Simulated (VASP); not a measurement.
# Al2Os (I4/mmm) in VASP: single point with r2SCAN

Aim: the single point of Al2Os with r2SCAN.

Everything below comes from runs of VASP 6.6.1. Logs are shortened: lines on timing, memory, paths and dates and some standing lists are left out, and cuts for length are marked.

## (1) The crystal as given

Symmetry: I4/mmm, No. 139, tetragonal system. Conventional cell: a = 3.157 Å, b = 3.157 Å, c = 8.309 Å, α = 90.00°, β = 90.00°, γ = 90.00°. Al (site symmetry 4mm) has 5 Os at 2.60 to 2.81 Å and 5 Al at 2.68 Å as nearest neighbours. Os (site symmetry 4/mmm) has 10 Al at 2.60 to 2.81 Å as nearest neighbours.

The cell comes from a database or a generator and needn't be the stable form of this composition.

## (2) Single point, r2SCAN

POSCAR reads:

```
Al2Os
1.0
   -1.5784451800      1.5784451800      4.1545370873
    1.5784451800     -1.5784451800      4.1545370873
    1.5784451800      1.5784451800     -4.1545370873
Al Os
2 1
Direct
    0.3387026366      0.3387026366      0.0000000000
    0.6612973634      0.6612973634      0.0000000000
    0.0000000000      0.0000000000      0.0000000000
```

INCAR.step1 reads:

```
SYSTEM = Al2Os
PREC = Accurate
ENCUT = 520
ISMEAR = 0
SIGMA = 0.02
LREAL = .False.
LASPH = .True.
NELM = 100
NBANDS = 14
GGA = PE
ALGO = Normal
EDIFF = 1E-4
LWAVE = .True.
LCHARG = .False.
```

INCAR.step2 reads:

```
SYSTEM = Al2Os
PREC = Accurate
ENCUT = 520
EDIFF = 1E-6
ISMEAR = 0
SIGMA = 0.02
LREAL = .False.
LASPH = .True.
NELM = 100
ALGO = Normal
ISIF = 2
LWAVE = .False.
LCHARG = .False.
METAGGA = R2SCAN
LMIXTAU = .True.
NBANDS = 14
ISTART = 1
```

KPOINTS reads:

```
Automatic mesh
0
Gamma
  12 12 12
  0 0 0
```

Potentials or basis: VASP PAW PBE potentials, release 64 (Al, Os).

Command:

```sh
cat potpaw_PBE.64/Al/POTCAR potpaw_PBE.64/Os/POTCAR > POTCAR
cp INCAR.step1 INCAR
mpirun -np 1 vasp_std > vasp.out
cp INCAR.step2 INCAR
mpirun -np 1 vasp_std > vasp.out
```

OUTCAR:

```text
SYSTEM = Al2Os
   PREC = Accurate
   ENCUT = 520
   EDIFF = 1E-6
   ISMEAR = 0
   LREAL = .False.
   LASPH = .True.
   NELM = 100
   ISIF = 2
   METAGGA = R2SCAN
   ISTART = 1

 ion  position               nearest neighbor table
   1  0.339  0.339  0.000-   3 2.60   3 2.60   3 2.60   3 2.60   2 2.68   2 2.68   2 2.68   2 2.68
                             2 2.68   3 2.81
   2  0.661  0.661  0.000-   3 2.60   3 2.60   3 2.60   3 2.60   1 2.68   1 2.68   1 2.68   1 2.68
                             1 2.68   3 2.81
   3  0.000  0.000  0.000-   2 2.60   2 2.60   1 2.60   1 2.60   2 2.60   2 2.60   1 2.60   1 2.60
                             1 2.81   2 2.81

  LATTYP: Found a body centered tetragonal cell.
 ALAT       =     3.1568903600
 C/A-ratio  =     2.6320439506

  Lattice vectors:

 A1 = (  -1.5784451800,   1.5784451800,   4.1545370873)
 A2 = (   1.5784451800,  -1.5784451800,   4.1545370873)
 A3 = (   1.5784451800,   1.5784451800,  -4.1545370873)

Analysis of symmetry for initial positions (statically):
=====================================================================
 Subroutine PRICEL returns:
 Original cell was already a primitive cell.

 Routine SETGRP: Setting up the symmetry group for a
 body centered tetragonal supercell.

 Subroutine GETGRP returns: Found 16 space group operations
 (whereof 16 operations were pure point group operations)
 out of a pool of 16 trial point group operations.

The static configuration has the point symmetry D_4h.

Analysis of symmetry for dynamics (positions and initial velocities):
=====================================================================
 Subroutine PRICEL returns:
 Original cell was already a primitive cell.

 Routine SETGRP: Setting up the symmetry group for a
 body centered tetragonal supercell.

 Subroutine GETGRP returns: Found 16 space group operations
 (whereof 16 operations were pure point group operations)
 out of a pool of 16 trial point group operations.

The dynamic configuration has the point symmetry D_4h.

 Subroutine INISYM returns: Found 16 space group operations
 (whereof 16 operations are pure point group operations),
 and found     1 'primitive' translations

----------------------------------------------------------------------------------------

                                     Primitive cell

  volume of cell :      41.4039

  direct lattice vectors                    reciprocal lattice vectors
    -1.578445180  1.578445180  4.154537087     0.000000000  0.316767415  0.120350352
     1.578445180 -1.578445180  4.154537087     0.316767415  0.000000000  0.120350352
     1.578445180  1.578445180 -4.154537087     0.316767415  0.316767415  0.000000000

  length of vectors
     4.716265131  4.716265131  4.716265131     0.338859562  0.338859562  0.447976775

  position of ions in fractional coordinates (direct lattice)
     0.338702637  0.338702637  0.000000000
     0.661297363  0.661297363  0.000000000
     0.000000000  0.000000000  0.000000000

  ion indices of the primitive-cell ions
   primitive index   ion index
                 1           1
                 2           2
                 3           3

----------------------------------------------------------------------------------------

 KPOINTS: Automatic mesh

Automatic generation of k-mesh.
 Grid dimensions read from file:
 generate k-points for:   12   12   12

 Generating k-lattice:

  Cartesian coordinates                     Fractional coordinates (reciprocal lattice)
     0.000000000  0.026397285  0.010029196     0.083333333  0.000000000  0.000000000
     0.026397285  0.000000000  0.010029196     0.000000000  0.083333333  0.000000000
     0.026397285  0.026397285  0.000000000     0.000000000  0.000000000  0.083333333

  Length of vectors
     0.028238297  0.028238297  0.037331398

  Shift w.r.t. Gamma in fractional coordinates (k-lattice)
     0.000000000  0.000000000  0.000000000

 Subroutine IBZKPT returns following result:
 ===========================================

 Found    163 irreducible k-points:

 Following reciprocal coordinates:
            Coordinates               Weight
  0.000000  0.000000  0.000000      1.000000
  0.083333  0.000000  0.000000      8.000000
  0.166667  0.000000  0.000000      8.000000
  0.250000  0.000000  0.000000      8.000000
  0.333333 -0.000000  0.000000      8.000000
  0.416667 -0.000000  0.000000      8.000000
[... 16 lines left out ...]
  0.500000  0.166667  0.000000     16.000000
 -0.416667  0.166667 -0.000000     16.000000
 [... further k-points ...]
   k-points           NKPTS =    163   k-points in BZ     NKDIM =    163   number of bands    NBANDS=     14
   number of dos      NEDOS =    301   number of ions     NIONS =      3
   total plane-waves  NPLWV =  46656
   dimension x,y,z NGX =    36 NGY =   36 NGZ =   36
   dimension x,y,z NGXF=    72 NGYF=   72 NGZF=   72
   ions per type =               2   1
   NGX,Y,Z   is equivalent  to a cutoff of  12.69, 12.69, 12.69 a.u.
   NGXF,Y,Z  is equivalent  to a cutoff of  25.38, 25.38, 25.38 a.u.
 SYSTEM =  Al2Os
   PREC   = accura    normal or accurate (medium, high low for compatibility)
   ISTART =      1    job   : 0-new  1-cont  2-samecut
   ICHARG =      0    charge: 1-file 2-atom 10-const
   ISPIN  =      1    spin polarized calculation?
   LNONCOLLINEAR =      F non collinear calculations
   LSORBIT =      F    spin-orbit coupling
   LASPH  =      T    aspherical Exc in radial PAW
   ENCUT  =  520.0 eV  38.22 Ry    6.18 a.u.   8.77  8.77  8.77*2*pi/ulx,y,z
   NELM   =    100;   NELMIN=  2; NELMDL=  0     # of ELM steps
   EDIFF  = 0.1E-05   stopping-criterion for ELM
   LREAL  =      F    real-space projection
   EDIFFG = 0.1E-04   stopping-criterion for IOM
   NSW    =      0    number of steps for IOM
   IBRION =     -1    ionic relax: 0-MD 1-quasi-New 2-CG
   NFREE  =      0    steps in history (QN), initial steepest desc. (CG)
   ISIF   =      2    stress and relaxation
   ISYM   =      2    0-nonsym 1-usesym 2-fastsym
   POTIM  = 0.5000    time-step for ionic-motion
   TEBEG  =    0.0;   TEEND  =   0.0 temperature during run
   PSTRESS=    0.0 pullay stress
   NELECT =      14.0000    total number of electrons
   NUPDOWN=      -1.0000    fix difference up-down
   EMIN   =  10.00;   EMAX   =-10.00  energy-range for DOS
   EFERMI =   0.00;   METHOD = LEGACY
   ISMEAR =     0;   SIGMA  =   0.02  broadening in eV -4-tet -1-fermi 0-gaus
   EFERMI_NEDOS =   21; number of points for ismear=-14 and -15
   IALGO  =     38    algorithm
   IMIX   =      4    mixing-type and parameters
     AMIX     =   0.40;   BMIX     =  1.00
     AMIX_MAG =   1.60;   BMIX_MAG =  1.00
  volume/ion in A,a.u.               =      13.80        93.14
  Fermi-wavevector in a.u.,A,eV,Ry     =   1.140522  2.155274 17.698325  1.300790
  Thomas-Fermi vector in A             =   2.277224
   LORBIT       =      0    0 simple, 1 ext, 2 COOP (PROOUT), +10 PAW based schemes
   METAGGA = R2SCAN    functional components
   LHFCALC =     F    Hartree Fock is set to
   AEXX    =    0.0000 exact exchange contribution
   IVDW    =     0    specifies the selected vdW correction
   LEPSILON=     F    determine dielectric tensor
   LRPA    =     F    only Hartree local field effects (RPA)
 non-spin polarized calculation
 Gauss-broadening in eV      SIGMA  =   0.02
  energy-cutoff  :      520.00
  volume of cell :       41.40
 maximum number of plane-waves:      1148
   NGX = 17   NGY = 17   NGZ = 17

 number of electron      14.0000000 magnetization

 Free energy of the ion-electron system (eV)
  ---------------------------------------------------
  ext. energy  EPLUGINS =         0.00000000
  ---------------------------------------------------
  free energy    TOTEN  =       -68.45537009 eV

  energy without entropy =      -68.45537009  energy(sigma->0) =      -68.45537009

 E-fermi :   9.3167     XC(G=0): -12.8886

 val. band max:        9.2114400936   @ k =  -0.2500   0.2500   0.0000
 cond. band min:       9.7257915349   @ k =   0.5000   0.5000   0.1667
 fundamental gap:      0.5143514413
 Fermi energy:         9.3166644376

 k-point     1 :       0.0000    0.0000    0.0000
  band No.  band energies     occupation
      1      -2.8999      2.00000
      2       3.1858      2.00000
      3       5.1073      2.00000
      4       7.0799      2.00000
      5       7.0799      2.00000
      6       7.2976      2.00000
      7       8.3927      2.00000
      8      12.5872      0.00000
      9      13.8736      0.00000
     10      15.2718      0.00000
     11      15.2718      0.00000
     12      16.3087      0.00000
     13      16.3088      0.00000
     14      17.3951      0.00000

 k-point     2 :       0.0833    0.0000    0.0000
  band No.  band energies     occupation
      1      -2.7562      2.00000
      2       3.2523      2.00000
      3       5.1545      2.00000
      4       6.4261      2.00000
      5       7.1241      2.00000
      6       7.7643      2.00000
      7       8.2027      2.00000
      8      12.6194      0.00000
      9      13.6509      0.00000
     10      14.5813      0.00000
     11      15.4085      0.00000
     12      15.9970      0.00000
     13      16.5586      0.00000
     14      18.5206      0.00000
[... 343 lines left out ...]
      1       1.5908      2.00000
      2       2.2467      2.00000
      3       4.1188      2.00000
      4       5.2435      2.00000
      5       6.2871      2.00000
      6       7.0275      2.00000
      7       8.1675      2.00000
      8      10.4951      0.00000
      9      12.5848      0.00000
     10      14.0570      0.00000
     11      14.7716      0.00000
     12      16.4558      0.00000
     13      19.1651      0.00000
     14      19.7541      0.00000

 k-point    24 :      -0.4167    0.1667   -0.0000
  band No.  band energies     occupation
      1       0.5323      2.00000
      2       3.1306      2.00000
      3       4.5477      2.00000
      4       5.1341      2.00000
      5       6.3215      2.00000
      6       6.9776      2.00000
      7       8.1678      2.00000
      8      10.9001      0.00000
      9      12.4315      0.00000
     10      14.0362      0.00000
     11      14.5621      0.00000
     12      16.2644      0.00000
     13      17.9850      0.00000
     14      20.4512      0.00000

 [... further k-points ...]

------------------------ aborting loop because EDIFF is reached ----------------------------------------

  FORCE on cell =-STRESS in cart. coord.  units (eV):
  Direction    XX          YY          ZZ          XY          YZ          ZX
  --------------------------------------------------------------------------------------
  -------------------------------------------------------------------------------------
  Total       -0.0671309     -0.0671309     -0.0779862      0.0000000      0.0000000      0.0000000
  in kB       -2.5977159     -2.5977159     -3.0177745      0.0000000      0.0000000      0.0000000
  external PRESSURE =      -2.7377354 kB  Pullay stress =       0.0000000 kB

 VOLUME and BASIS-vectors are now :
 -----------------------------------------------------------------------------
  energy-cutoff  :      520.00
  volume of cell :       41.40
      direct lattice vectors                 reciprocal lattice vectors
    -1.578445180  1.578445180  4.154537087     0.000000000  0.316767415  0.120350352
     1.578445180 -1.578445180  4.154537087     0.316767415  0.000000000  0.120350352
     1.578445180  1.578445180 -4.154537087     0.316767415  0.316767415  0.000000000

 POSITION                                       TOTAL-FORCE (eV/Angst)
 -----------------------------------------------------------------------------------
      0.00000      0.00000      2.81431         0.000000      0.000000     -0.006939
      0.00000      0.00000      5.49477        -0.000000     -0.000000      0.006939
      0.00000      0.00000      0.00000         0.000000      0.000000      0.000000
 -----------------------------------------------------------------------------------
    total drift:                               -0.000000      0.000000     -0.000000

  FREE ENERGIE OF THE ION-ELECTRON SYSTEM (eV)
  ---------------------------------------------------
  free  energy   TOTEN  =       -68.4553700861 eV

  energy  without entropy=      -68.4553700861  energy(sigma->0) =      -68.45537009
```

Wall time 9.4 min (1 thread of Intel Xeon Platinum 8375C at 2.90GHz (Ice Lake), shared host); peak memory 0.29 GiB.

Results:

| Quantity | Value |
| --- | --- |
| Free energy | -68.4554 eV |
| Pressure | -0.3 GPa |
| Largest force | 0.007 eV/Å |
| Band gap on the k mesh | 0.51 eV, indirect (least direct gap 1.47 eV) |

Forces in eV/Å, atoms in the order of the input:
```
Al   0.000  0.000 -0.007
Al   0.000  0.000  0.007
Os   0.000  0.000  0.000
```

Caveat: the PAW data sets were made with another functional, which shifts forces and pressure a little; spin-orbit coupling is left out, which moves the levels of the heavy elements. A k mesh can miss the band edges.
